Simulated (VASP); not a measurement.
# BePd (P4/mmm) in VASP: a series of runs

Runs on BePd. Level: PBEsol. Tasks: single point.

Everything below comes from runs of VASP 6.6.1. Logs are shortened: lines on timing, memory, paths and dates and some standing lists are left out, and cuts for length are marked.

## (1) The cell of the first run

The structure is tetragonal, space group P4/mmm (No. 123). Conventional cell: a = 2.729 Å, b = 2.729 Å, c = 2.771 Å, α = 90.00°, β = 90.00°, γ = 90.00°. Within 3.1 Å of Be (site symmetry 4/mmm) lie 8 Pd at 2.38 Å and 6 Be at 2.73 to 2.77 Å. Within 3.1 Å of Pd (site symmetry 4/mmm) lie 8 Be at 2.38 Å and 6 Pd at 2.73 to 2.77 Å.

## (2) Single point, PBEsol (strain -0.030 along x and y, -0.015 along z)

Input file INCAR:

```
PREC = Accurate ; ENCUT = 520
EDIFF = 1E-6 ; ISMEAR = 0
SIGMA = 0.15 ; LREAL = False
LASPH = True ; NELM = 100
ALGO = Fast ; ISIF = 2
LWAVE = False ; LCHARG = False
GGA = PS ; NBANDS = 13
```

Input file KPOINTS:

```
Automatic mesh
0
Gamma
  16 16 16
```

Input file POSCAR:

```
BePd
1.0
    2.7286100000      0.0000000000      0.0000000000
    0.0000000000      2.7286100000      0.0000000000
    0.0000000000      0.0000000000      2.7708050000
Be Pd
1 1
Direct
    0.0000000000      0.0000000000      0.0000000000
    0.5000000000      0.5000000000      0.5000000000
```

Potentials or basis: VASP PAW PBE potentials, release 64 (Be, Pd).

The run is started by

```console
$ cat potpaw_PBE.64/Be/POTCAR potpaw_PBE.64/Pd/POTCAR > POTCAR
$ mpirun -np 1 vasp_std > vasp.out
```

OUTCAR:

```text
PREC = Accurate
   ENCUT = 520
   EDIFF = 1E-6
   ISMEAR = 0
   LREAL = False
   LASPH = True
   NELM = 100
   ISIF = 2
   GGA = PS

 ion  position               nearest neighbor table
   1  0.000  0.000  0.000-   2 2.38   2 2.38   2 2.38   2 2.38   2 2.38   2 2.38   2 2.38   2 2.38

   2  0.500  0.500  0.500-   1 2.38   1 2.38   1 2.38   1 2.38   1 2.38   1 2.38   1 2.38   1 2.38

  LATTYP: Found a simple tetragonal cell.
 ALAT       =     2.7286100000
 C/A-ratio  =     1.0154639175

  Lattice vectors:

 A1 = (   2.7286100000,   0.0000000000,   0.0000000000)
 A2 = (   0.0000000000,   2.7286100000,   0.0000000000)
 A3 = (   0.0000000000,   0.0000000000,   2.7708050000)

Analysis of symmetry for initial positions (statically):
=====================================================================
 Subroutine PRICEL returns:
 Original cell was already a primitive cell.

 Routine SETGRP: Setting up the symmetry group for a
 simple tetragonal supercell.

 Subroutine GETGRP returns: Found 16 space group operations
 (whereof 16 operations were pure point group operations)
 out of a pool of 16 trial point group operations.

The static configuration has the point symmetry D_4h.

Analysis of symmetry for dynamics (positions and initial velocities):
=====================================================================
 Subroutine PRICEL returns:
 Original cell was already a primitive cell.

 Routine SETGRP: Setting up the symmetry group for a
 simple tetragonal supercell.

 Subroutine GETGRP returns: Found 16 space group operations
 (whereof 16 operations were pure point group operations)
 out of a pool of 16 trial point group operations.

The dynamic configuration has the point symmetry D_4h.

 Subroutine INISYM returns: Found 16 space group operations
 (whereof 16 operations are pure point group operations),
 and found     1 'primitive' translations

----------------------------------------------------------------------------------------

                                     Primitive cell

  volume of cell :      20.6295

  direct lattice vectors                    reciprocal lattice vectors
     2.728610000  0.000000000  0.000000000     0.366486966  0.000000000  0.000000000
     0.000000000  2.728610000  0.000000000     0.000000000  0.366486966  0.000000000
     0.000000000  0.000000000  2.770805000     0.000000000  0.000000000  0.360905946

  length of vectors
     2.728610000  2.728610000  2.770805000     0.366486966  0.366486966  0.360905946

  position of ions in fractional coordinates (direct lattice)
     0.000000000  0.000000000  0.000000000
     0.500000000  0.500000000  0.500000000

  ion indices of the primitive-cell ions
   primitive index   ion index
                 1           1
                 2           2

----------------------------------------------------------------------------------------

 KPOINTS: Automatic mesh

Automatic generation of k-mesh.
 Grid dimensions read from file:
 generate k-points for:   16   16   16

 Generating k-lattice:

  Cartesian coordinates                     Fractional coordinates (reciprocal lattice)
     0.022905435  0.000000000  0.000000000     0.062500000  0.000000000  0.000000000
     0.000000000  0.022905435  0.000000000     0.000000000  0.062500000  0.000000000
     0.000000000  0.000000000  0.022556622     0.000000000  0.000000000  0.062500000

  Length of vectors
     0.022905435  0.022905435  0.022556622

  Shift w.r.t. Gamma in fractional coordinates (k-lattice)
     0.000000000  0.000000000  0.000000000

 Subroutine IBZKPT returns following result:
 ===========================================

 Found    405 irreducible k-points:

 Following reciprocal coordinates:
            Coordinates               Weight
  0.000000  0.000000  0.000000      1.000000
  0.062500  0.000000  0.000000      4.000000
  0.125000  0.000000  0.000000      4.000000
  0.187500  0.000000  0.000000      4.000000
  0.250000  0.000000  0.000000      4.000000
  0.312500  0.000000  0.000000      4.000000
[... 16 lines left out ...]
  0.437500  0.125000  0.000000      8.000000
  0.500000  0.125000  0.000000      4.000000
 [... further k-points ...]
   k-points           NKPTS =    405   k-points in BZ     NKDIM =    405   number of bands    NBANDS=     13
   number of dos      NEDOS =    301   number of ions     NIONS =      2
   total plane-waves  NPLWV =   9600
   dimension x,y,z NGX =    20 NGY =   20 NGZ =   24
   dimension x,y,z NGXF=    40 NGYF=   40 NGZF=   48
   ions per type =               1   1
   NGX,Y,Z   is equivalent  to a cutoff of  12.19, 12.19, 14.40 a.u.
   NGXF,Y,Z  is equivalent  to a cutoff of  24.37, 24.37, 28.80 a.u.
 SYSTEM =  unknown system
   PREC   = accura    normal or accurate (medium, high low for compatibility)
   ISTART =      0    job   : 0-new  1-cont  2-samecut
   ICHARG =      2    charge: 1-file 2-atom 10-const
   ISPIN  =      1    spin polarized calculation?
   LNONCOLLINEAR =      F non collinear calculations
   LSORBIT =      F    spin-orbit coupling
   LASPH  =      T    aspherical Exc in radial PAW
   ENCUT  =  520.0 eV  38.22 Ry    6.18 a.u.   5.07  5.07  5.15*2*pi/ulx,y,z
   NELM   =    100;   NELMIN=  2; NELMDL= -5     # of ELM steps
   EDIFF  = 0.1E-05   stopping-criterion for ELM
   LREAL  =      F    real-space projection
   EDIFFG = 0.1E-04   stopping-criterion for IOM
   NSW    =      0    number of steps for IOM
   IBRION =     -1    ionic relax: 0-MD 1-quasi-New 2-CG
   NFREE  =      0    steps in history (QN), initial steepest desc. (CG)
   ISIF   =      2    stress and relaxation
   ISYM   =      2    0-nonsym 1-usesym 2-fastsym
   POTIM  = 0.5000    time-step for ionic-motion
   TEBEG  =    0.0;   TEEND  =   0.0 temperature during run
   PSTRESS=    0.0 pullay stress
   NELECT =      12.0000    total number of electrons
   NUPDOWN=      -1.0000    fix difference up-down
   EMIN   =  10.00;   EMAX   =-10.00  energy-range for DOS
   EFERMI =   0.00;   METHOD = LEGACY
   ISMEAR =     0;   SIGMA  =   0.15  broadening in eV -4-tet -1-fermi 0-gaus
   EFERMI_NEDOS =   21; number of points for ismear=-14 and -15
   IALGO  =     68    algorithm
   IMIX   =      4    mixing-type and parameters
     AMIX     =   0.40;   BMIX     =  1.00
     AMIX_MAG =   1.60;   BMIX_MAG =  1.00
  volume/ion in A,a.u.               =      10.31        69.61
  Fermi-wavevector in a.u.,A,eV,Ry     =   1.366592  2.582485 25.409891  1.867574
  Thomas-Fermi vector in A             =   2.492719
   LORBIT       =      0    0 simple, 1 ext, 2 COOP (PROOUT), +10 PAW based schemes
   GGA     = PS    functional components
   LHFCALC =     F    Hartree Fock is set to
   AEXX    =    0.0000 exact exchange contribution
   IVDW    =     0    specifies the selected vdW correction
   LEPSILON=     F    determine dielectric tensor
   LRPA    =     F    only Hartree local field effects (RPA)
 non-spin polarized calculation
 RMM-DIIS sequential band-by-band and
 Gauss-broadening in eV      SIGMA  =   0.15
  energy-cutoff  :      520.00
  volume of cell :       20.63
 maximum number of plane-waves:       572
   NGX = 11   NGY = 11   NGZ = 11

 number of electron      12.0000006 magnetization

 Free energy of the ion-electron system (eV)
  ---------------------------------------------------
  ext. energy  EPLUGINS =         0.00000000
  ---------------------------------------------------
  free energy    TOTEN  =       -11.16322068 eV

  energy without entropy =      -11.15531216  energy(sigma->0) =      -11.15926642

 E-fermi :  10.9826     XC(G=0): -12.9051

 val. band max:       10.9762713796   @ k =   0.5000   0.2500   0.0625
 cond. band min:      11.0067992461   @ k =   0.5000   0.0000   0.1875
 fundamental gap:      0.0305278664
 Fermi energy:        10.9826324703

 k-point     1 :       0.0000    0.0000    0.0000
  band No.  band energies     occupation
      1       0.6700      2.00000
      2       4.7365      2.00000
      3       4.7898      2.00000
      4       8.4448      2.00000
      5       8.4448      2.00000
      6       8.5206      2.00000
      7      16.1244      0.00000
      8      16.5973      0.00000
      9      16.5973      0.00000
     10      25.7311      0.00000
     11      25.8978      0.00000
     12      29.1551      0.00000
     13      34.7188      0.00000

 k-point     2 :       0.0625    0.0000    0.0000
  band No.  band energies     occupation
      1       0.7507      2.00000
      2       4.7733      2.00000
      3       4.8203      2.00000
      4       8.3509      2.00000
      5       8.4329      2.00000
      6       8.4511      2.00000
      7      16.2905      0.00000
      8      16.2915      0.00000
      9      16.7553      0.00000
     10      25.6005      0.00000
     11      26.1670      0.00000
     12      29.2003      0.00000
     13      34.6316      0.00000

 k-point     3 :       0.1250    0.0000    0.0000
  band No.  band energies     occupation
      1       0.9858      2.00000
      2       4.8469      2.00000
      3       4.9417      2.00000
      4       8.0992      2.00000
      5       8.1967      2.00000
      6       8.4694      2.00000
      7      15.5116      0.00000
      8      16.7593      0.00000
      9      17.2035      0.00000
     10      25.1706      0.00000
     11      26.7940      0.00000
     12      29.4359      0.00000
     13      33.8685      0.00000

 k-point     4 :       0.1875    0.0000    0.0000
  band No.  band energies     occupation
      1       1.3542      2.00000
      2       4.9382      2.00000
      3       5.1508      2.00000
      4       7.7578      2.00000
      5       7.8733      2.00000
      6       8.4967      2.00000
      7      14.5069      0.00000
      8      17.4636      0.00000
      9      17.8807      0.00000
     10      24.5622      0.00000
     11      27.2323      0.00000
     12      30.0087      0.00000
     13      32.3055      0.00000

 k-point     5 :       0.2500    0.0000    0.0000
  band No.  band energies     occupation
      1       1.8209      2.00000
      2       5.0456      2.00000
      3       5.4089      2.00000
      4       7.3964      2.00000
      5       7.5281      2.00000
      6       8.5292      2.00000
      7      13.4681      0.00000
      8      18.3330      0.00000
      9      18.7201      0.00000
     10      23.8959      0.00000
     11      27.3332      0.00000
     12      30.4635      0.00000
     13      30.6093      0.00000
[... 257 lines left out ...]
 k-point    22 :       0.3750    0.1250    0.0000
  band No.  band energies     occupation
      1       3.1422      2.00000
      2       5.3750      2.00000
      3       5.6112      2.00000
      4       6.8900      2.00000
      5       7.1853      2.00000
      6       8.3500      2.00000
      7      11.8835      0.00000
      8      19.2170      0.00000
      9      20.3795      0.00000
     10      23.5976      0.00000
     11      25.7710      0.00000
     12      27.9199      0.00000
     13      28.2496      0.00000

 k-point    23 :       0.4375    0.1250    0.0000
  band No.  band energies     occupation
      1       3.5443      2.00000
      2       5.3280      2.00000
      3       5.5563      2.00000
      4       6.7343      2.00000
      5       7.3837      2.00000
      6       8.3761      2.00000
      7      11.2914      0.00360
      8      19.8257      0.00000
      9      21.0507      0.00000
     10      23.4611      0.00000
     11      24.8447      0.00000
     12      26.9785      0.00000
     13      27.9850      0.00000

 k-point    24 :       0.5000    0.1250    0.0000
  band No.  band energies     occupation
      1       3.7112      2.00000
      2       5.2549      2.00000
      3       5.5601      2.00000
      4       6.6809      2.00000
      5       7.4822      2.00000
      6       8.3854      2.00000
      7      11.0710      0.40498
      8      20.0697      0.00000
      9      21.3285      0.00000
     10      23.5136      0.00000
     11      24.3826      0.00000
     12      26.6112      0.00000
     13      27.8946      0.00000

 [... further k-points ...]

------------------------ aborting loop because EDIFF is reached ----------------------------------------

  FORCE on cell =-STRESS in cart. coord.  units (eV):
  Direction    XX          YY          ZZ          XY          YZ          ZX
  --------------------------------------------------------------------------------------
  -------------------------------------------------------------------------------------
  Total        1.7398952      1.7398952      1.6634773      0.0000000      0.0000000      0.0000000
  in kB      135.1278256    135.1278256    129.1928730      0.0000000      0.0000000      0.0000000
  external PRESSURE =     133.1495081 kB  Pullay stress =       0.0000000 kB

 VOLUME and BASIS-vectors are now :
 -----------------------------------------------------------------------------
  energy-cutoff  :      520.00
  volume of cell :       20.63
      direct lattice vectors                 reciprocal lattice vectors
     2.728610000  0.000000000  0.000000000     0.366486966  0.000000000  0.000000000
     0.000000000  2.728610000  0.000000000     0.000000000  0.366486966  0.000000000
     0.000000000  0.000000000  2.770805000     0.000000000  0.000000000  0.360905946

 POSITION                                       TOTAL-FORCE (eV/Angst)
 -----------------------------------------------------------------------------------
      0.00000      0.00000      0.00000         0.000000      0.000000      0.000000
      1.36431      1.36431      1.38540         0.000000      0.000000      0.000000
 -----------------------------------------------------------------------------------
    total drift:                               -0.000000      0.000000      0.000000

  FREE ENERGIE OF THE ION-ELECTRON SYSTEM (eV)
  ---------------------------------------------------
  free  energy   TOTEN  =       -11.1632206832 eV

  energy  without entropy=      -11.1553121617  energy(sigma->0) =      -11.15926642
```

Run time: 61 s. Hardware: 1 thread of Intel Xeon 8259CL, shared host; peak memory 0.23 GiB.

What came out:

```
Free energy            : -11.1632 eV
Pressure               : 13.3 GPa
Band gap on the k mesh : zero (bands 6 and 7 overlap by 6.44 eV)
```

Stress tensor (GPa, compression positive):
```
13.51  0.00  0.00
 0.00 13.51  0.00
 0.00  0.00 12.92
```

Levels at points of the mesh, in eV from the Fermi level:
```
           k point  band 3  band 4  band 5  band 6  band 7  band 8  band 9  band 10
(0.00, 0.00, 0.00)   -6.19   -2.54   -2.54   -2.46    5.14    5.61    5.61    14.75
(0.50, 0.00, 0.00)   -4.94   -4.39   -4.23   -2.37    0.12   10.60   10.84    11.36
(0.50, 0.50, 0.00)   -3.75   -3.75   -2.10   -2.10   -1.29    6.09    6.76     8.81
(0.00, 0.00, 0.50)   -5.11   -4.20   -4.20   -2.32   -0.14   10.78   10.78    11.47
(0.50, 0.00, 0.50)   -3.66   -3.59   -2.24   -2.16   -1.37    5.86    6.61     9.13
(0.50, 0.50, 0.50)   -7.05   -1.31   -1.21    5.06    5.72    5.75    5.75     7.09
```

Caveat: the cell differs from its parent crystal (strain -0.030 along x and y, -0.015 along z); the cell stands under pressure; the PAW data sets were made with another functional, which shifts forces and pressure a little.

[end of part 1 of 2]

The gap in the log of VASP goes by the Fermi energy; the results here count the filled bands.